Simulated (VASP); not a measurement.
# HCl (Imm2) in VASP: single point with r2SCAN

Aim: the single point of HCl with r2SCAN.

Everything below comes from runs of VASP 6.6.1. Logs are shortened: lines on timing, memory, paths and dates and some standing lists are left out, and cuts for length are marked.

**1. The cell of the first run**

It takes space group Imm2 (No. 44, orthorhombic). Conventional cell: a = 4.251 Å, b = 5.748 Å, c = 4.344 Å, α = 90.00°, β = 90.00°, γ = 90.00°. Within 1.7 Å of H (site symmetry mm2) lie 1 Cl at 1.28 Å. Within 1.7 Å of Cl (site symmetry mm2) lie 1 H at 1.28 Å.

**2. Single point, r2SCAN**

POSCAR reads:

```
HCl
1.0
   -2.1253690000      2.8741810000      2.1719040000
    2.1253690000     -2.8741810000      2.1719040000
    2.1253690000      2.8741810000     -2.1719040000
H Cl
1 1
Direct
    0.6865240000      0.6865240000      0.0000000000
    0.9814760000      0.9814760000      0.0000000000
```

INCAR.step1 reads:

```
SYSTEM = HCl
ALGO = Normal ; EDIFF = 1E-5
ENCUT = 1350 ; GGA = PE
GGA_COMPAT = .FALSE. ; ISMEAR = 0
LASPH = .TRUE. ; LCHARG = .FALSE.
LREAL = .FALSE. ; LWAVE = .TRUE.
NBANDS = 11 ; NELM = 120
PREC = Accurate ; SIGMA = 0.1
```

INCAR.step2 reads:

```
SYSTEM = HCl
ALGO = Normal ; EDIFF = 1E-6
ENCUT = 1350 ; GGA_COMPAT = .FALSE.
ISIF = 2 ; ISMEAR = 0
ISTART = 1 ; LASPH = .TRUE.
LCHARG = .FALSE. ; LMIXTAU = .TRUE.
LREAL = .FALSE. ; LWAVE = .FALSE.
METAGGA = R2SCAN ; NBANDS = 11
NELM = 120 ; PREC = Accurate
SIGMA = 0.1
```

KPOINTS reads:

```
k-points
0
G
  6 6 6
  0 0 0
```

Potentials or basis: VASP PAW PBE potentials, release 64 (H_h, Cl).

Launch:

```sh
> cat potpaw_PBE.64/H_h/POTCAR potpaw_PBE.64/Cl/POTCAR > POTCAR
> cp INCAR.step1 INCAR
> mpirun -np 1 vasp_std > vasp.out
> cp INCAR.step2 INCAR
> mpirun -np 1 vasp_std > vasp.out
```

OUTCAR:

```text
SYSTEM = HCl
   EDIFF = 1E-6
   ENCUT = 1350
   ISIF = 2
   ISMEAR = 0
   ISTART = 1
   LASPH = .TRUE.
   LREAL = .FALSE.
   METAGGA = R2SCAN
   NELM = 120
   PREC = Accurate

 ion  position               nearest neighbor table
   1  0.687  0.687  0.000-   2 1.28
   2  0.981  0.981  0.000-   1 1.28

  LATTYP: Found a body centered orthorhombic cell.
 ALAT       =     4.2507380000
 B/A-ratio  =     1.0218950215
 C/A-ratio  =     1.3523209382

  Lattice vectors:

 A1 = (  -2.1253690000,  -2.8741810000,   2.1719040000)
 A2 = (   2.1253690000,  -2.8741810000,  -2.1719040000)
 A3 = (   2.1253690000,   2.8741810000,   2.1719040000)

Analysis of symmetry for initial positions (statically):
=====================================================================
 Subroutine PRICEL returns:
 Original cell was already a primitive cell.

 Routine SETGRP: Setting up the symmetry group for a
 body centered orthorhombic supercell.

 Subroutine GETGRP returns: Found  4 space group operations
 (whereof  4 operations were pure point group operations)
 out of a pool of  8 trial point group operations.

The static configuration has the point symmetry C_2v.

Analysis of symmetry for dynamics (positions and initial velocities):
=====================================================================
 Subroutine PRICEL returns:
 Original cell was already a primitive cell.

 Routine SETGRP: Setting up the symmetry group for a
 body centered orthorhombic supercell.

 Subroutine GETGRP returns: Found  4 space group operations
 (whereof  4 operations were pure point group operations)
 out of a pool of  8 trial point group operations.

The dynamic configuration has the point symmetry C_2v.

 Subroutine INISYM returns: Found  4 space group operations
 (whereof  4 operations are pure point group operations),
 and found     1 'primitive' translations

----------------------------------------------------------------------------------------

                                     Primitive cell

  volume of cell :      53.0700

  direct lattice vectors                    reciprocal lattice vectors
    -2.125369000  2.874181000  2.171904000     0.000000000  0.173962600  0.230212753
     2.125369000 -2.874181000  2.171904000     0.235253267  0.000000000  0.230212753
     2.125369000  2.874181000 -2.171904000     0.235253267  0.173962600  0.000000000

  length of vectors
     4.182735563  4.182735563  4.182735563     0.288549646  0.329153477  0.292586886

  position of ions in fractional coordinates (direct lattice)
     0.686524000  0.686524000  0.000000000
     0.981476000  0.981476000  0.000000000

  ion indices of the primitive-cell ions
   primitive index   ion index
                 1           1
                 2           2

----------------------------------------------------------------------------------------

 KPOINTS: k-points

Automatic generation of k-mesh.
 Grid dimensions read from file:
 generate k-points for:    6    6    6

 Generating k-lattice:

  Cartesian coordinates                     Fractional coordinates (reciprocal lattice)
     0.000000000  0.028993767  0.038368792     0.166666667 -0.000000000  0.000000000
     0.039208878  0.000000000  0.038368792     0.000000000  0.166666667  0.000000000
     0.039208878  0.028993767  0.000000000     0.000000000 -0.000000000  0.166666667

  Length of vectors
     0.048091608  0.054858913  0.048764481

  Shift w.r.t. Gamma in fractional coordinates (k-lattice)
     0.000000000  0.000000000  0.000000000

 Subroutine IBZKPT returns following result:
 ===========================================

 Found     46 irreducible k-points:

 Following reciprocal coordinates:
            Coordinates               Weight
  0.000000  0.000000  0.000000      1.000000
  0.166667  0.000000  0.000000      4.000000
  0.333333  0.000000 -0.000000      4.000000
  0.500000  0.000000  0.000000      2.000000
  0.000000  0.166667  0.000000      4.000000
  0.166667  0.166667 -0.000000      8.000000
[... 16 lines left out ...]
 -0.166667  0.166667  0.166667      2.000000
  0.166667  0.333333  0.166667      4.000000
 [... further k-points ...]
   k-points           NKPTS =     46   k-points in BZ     NKDIM =     46   number of bands    NBANDS=     11
   number of dos      NEDOS =    301   number of ions     NIONS =      2
   total plane-waves  NPLWV = 125000
   dimension x,y,z NGX =    50 NGY =   50 NGZ =   50
   dimension x,y,z NGXF=   100 NGYF=  100 NGZF=  100
   ions per type =               1   1
   NGX,Y,Z   is equivalent  to a cutoff of  19.87, 19.87, 19.87 a.u.
   NGXF,Y,Z  is equivalent  to a cutoff of  39.75, 39.75, 39.75 a.u.
 SYSTEM =  HCl
   PREC   = accura    normal or accurate (medium, high low for compatibility)
   ISTART =      1    job   : 0-new  1-cont  2-samecut
   ICHARG =      0    charge: 1-file 2-atom 10-const
   ISPIN  =      1    spin polarized calculation?
   LNONCOLLINEAR =      F non collinear calculations
   LSORBIT =      F    spin-orbit coupling
   LASPH  =      T    aspherical Exc in radial PAW
   ENCUT  = 1350.0 eV  99.22 Ry    9.96 a.u.  12.53 12.53 12.53*2*pi/ulx,y,z
   NELM   =    120;   NELMIN=  2; NELMDL=  0     # of ELM steps
   EDIFF  = 0.1E-05   stopping-criterion for ELM
   LREAL  =      F    real-space projection
   EDIFFG = 0.1E-04   stopping-criterion for IOM
   NSW    =      0    number of steps for IOM
   IBRION =     -1    ionic relax: 0-MD 1-quasi-New 2-CG
   NFREE  =      0    steps in history (QN), initial steepest desc. (CG)
   ISIF   =      2    stress and relaxation
   ISYM   =      2    0-nonsym 1-usesym 2-fastsym
   POTIM  = 0.5000    time-step for ionic-motion
   TEBEG  =    0.0;   TEEND  =   0.0 temperature during run
   PSTRESS=    0.0 pullay stress
   NELECT =       8.0000    total number of electrons
   NUPDOWN=      -1.0000    fix difference up-down
   EMIN   =  10.00;   EMAX   =-10.00  energy-range for DOS
   EFERMI =   0.00;   METHOD = LEGACY
   ISMEAR =     0;   SIGMA  =   0.10  broadening in eV -4-tet -1-fermi 0-gaus
   EFERMI_NEDOS =   21; number of points for ismear=-14 and -15
   IALGO  =     38    algorithm
   IMIX   =      4    mixing-type and parameters
     AMIX     =   0.40;   BMIX     =  1.00
     AMIX_MAG =   1.60;   BMIX_MAG =  1.00
  volume/ion in A,a.u.               =      26.53       179.07
  Fermi-wavevector in a.u.,A,eV,Ry     =   0.871275  1.646471 10.328451  0.759120
  Thomas-Fermi vector in A             =   1.990359
   LORBIT       =      0    0 simple, 1 ext, 2 COOP (PROOUT), +10 PAW based schemes
   METAGGA = R2SCAN    functional components
   LHFCALC =     F    Hartree Fock is set to
   AEXX    =    0.0000 exact exchange contribution
   IVDW    =     0    specifies the selected vdW correction
   LEPSILON=     F    determine dielectric tensor
   LRPA    =     F    only Hartree local field effects (RPA)
 non-spin polarized calculation
 Gauss-broadening in eV      SIGMA  =   0.10
  energy-cutoff  :     1350.00
  volume of cell :       53.07
 maximum number of plane-waves:      5999
   NGX = 25   NGY = 25   NGZ = 25

 number of electron       8.0000000 magnetization

 Free energy of the ion-electron system (eV)
  ---------------------------------------------------
  ext. energy  EPLUGINS =         0.00000000
  ---------------------------------------------------
  free energy    TOTEN  =       -10.55844444 eV

  energy without entropy =      -10.55844444  energy(sigma->0) =      -10.55844444

 E-fermi :  -3.8586     XC(G=0):  -6.2454

 val. band max:       -4.3010641405   @ k =   0.0000   0.0000   0.0000
 cond. band min:       1.5498000467   @ k =   0.0000   0.0000   0.0000
 fundamental gap:      5.8508641872
 Fermi energy:        -3.8586191237

 k-point     1 :       0.0000    0.0000    0.0000
  band No.  band energies     occupation
      1     -18.6290      2.00000
      2      -8.1824      2.00000
      3      -4.3124      2.00000
      4      -4.3011      2.00000
      5       1.5498      0.00000
      6       5.2119      0.00000
      7       8.4763      0.00000
      8       9.3955      0.00000
      9      10.2162      0.00000
     10      11.2893      0.00000
     11      12.1404      0.00000

 k-point     2 :       0.1667    0.0000    0.0000
  band No.  band energies     occupation
      1     -18.5913      2.00000
      2      -8.3633      2.00000
      3      -4.4357      2.00000
      4      -4.3377      2.00000
      5       2.2135      0.00000
      6       5.2846      0.00000
      7       8.0843      0.00000
      8       9.2292      0.00000
      9      10.2083      0.00000
     10      10.4299      0.00000
     11      13.1624      0.00000

 k-point     3 :       0.3333    0.0000   -0.0000
  band No.  band energies     occupation
      1     -18.5138      2.00000
      2      -8.7104      2.00000
      3      -4.6383      2.00000
      4      -4.4090      2.00000
      5       3.8298      0.00000
      6       5.2278      0.00000
      7       7.7068      0.00000
      8       8.4446      0.00000
      9       9.4852      0.00000
     10      11.5576      0.00000
     11      12.1687      0.00000

 k-point     4 :       0.5000    0.0000    0.0000
  band No.  band energies     occupation
      1     -18.4741      2.00000
      2      -8.8775      2.00000
      3      -4.7243      2.00000
      4      -4.4437      2.00000
      5       4.9902      0.00000
      6       5.3217      0.00000
      7       7.0423      0.00000
      8       8.1280      0.00000
      9       9.1859      0.00000
     10      11.9478      0.00000
     11      12.9362      0.00000
[... 239 lines left out ...]
 k-point    22 :       0.3333    0.1667    0.1667
  band No.  band energies     occupation
      1     -18.4508      2.00000
      2      -8.8239      2.00000
      3      -4.8228      2.00000
      4      -4.7209      2.00000
      5       5.3666      0.00000
      6       5.9757      0.00000
      7       6.3456      0.00000
      8       7.5422      0.00000
      9       9.8414      0.00000
     10      11.6274      0.00000
     11      12.4709      0.00000

 k-point    23 :      -0.1667    0.1667    0.1667
  band No.  band energies     occupation
      1     -18.5607      2.00000
      2      -8.2226      2.00000
      3      -4.8254      2.00000
      4      -4.5164      2.00000
      5       2.2143      0.00000
      6       5.5423      0.00000
      7       7.9096      0.00000
      8       9.0838      0.00000
      9       9.2580      0.00000
     10      11.7399      0.00000
     11      13.5506      0.00000

 k-point    24 :       0.1667    0.3333    0.1667
  band No.  band energies     occupation
      1     -18.4432      2.00000
      2      -8.8085      2.00000
      3      -4.9299      2.00000
      4      -4.7075      2.00000
      5       5.3783      0.00000
      6       5.4536      0.00000
      7       6.7068      0.00000
      8       7.6557      0.00000
      9       9.9551      0.00000
     10      12.1309      0.00000
     11      13.1919      0.00000

 [... further k-points ...]

------------------------ aborting loop because EDIFF is reached ----------------------------------------

  FORCE on cell =-STRESS in cart. coord.  units (eV):
  Direction    XX          YY          ZZ          XY          YZ          ZX
  --------------------------------------------------------------------------------------
  -------------------------------------------------------------------------------------
  Total       -0.0774427     -0.1794128     -0.1284133      0.0000000      0.0000000      0.0000000
  in kB       -2.3379857     -5.4164517     -3.8767829      0.0000000      0.0000000      0.0000000
  external PRESSURE =      -3.8770734 kB  Pullay stress =       0.0000000 kB

 VOLUME and BASIS-vectors are now :
 -----------------------------------------------------------------------------
  energy-cutoff  :     1350.00
  volume of cell :       53.07
      direct lattice vectors                 reciprocal lattice vectors
    -2.125369000  2.874181000  2.171904000     0.000000000  0.173962600  0.230212753
     2.125369000 -2.874181000  2.171904000     0.235253267  0.000000000  0.230212753
     2.125369000  2.874181000 -2.171904000     0.235253267  0.173962600  0.000000000

 POSITION                                       TOTAL-FORCE (eV/Angst)
 -----------------------------------------------------------------------------------
      0.00000      0.00000      2.98213         0.000000      0.000000      0.119271
      0.00000      0.00000      4.26334        -0.000000     -0.000000     -0.119271
 -----------------------------------------------------------------------------------
    total drift:                                0.000000      0.000000      0.000063

  FREE ENERGIE OF THE ION-ELECTRON SYSTEM (eV)
  ---------------------------------------------------
  free  energy   TOTEN  =       -10.5584444429 eV

  energy  without entropy=      -10.5584444429  energy(sigma->0) =      -10.55844444
```

Run time: 7.2 min. Hardware: 1 thread of AMD EPYC 9R14 (Zen 4), shared host; peak memory 0.38 GiB.

Results:

```yaml
Free_energy: -10.5584 eV
Pressure: -0.4 GPa
Largest_force: 0.119 eV/Å
Band_gap_on_the_k_mesh: 5.85 eV
```

Forces on the atoms (eV/Å):
```
H    0.000  0.000  0.119
Cl   0.000  0.000 -0.119
```

Stress tensor (GPa, compression positive):
```
-0.23  0.00  0.00
 0.00 -0.54  0.00
 0.00  0.00 -0.39
```

Caveat: the PAW data sets were made with another functional, which shifts forces and pressure a little. A k mesh can miss the band edges.
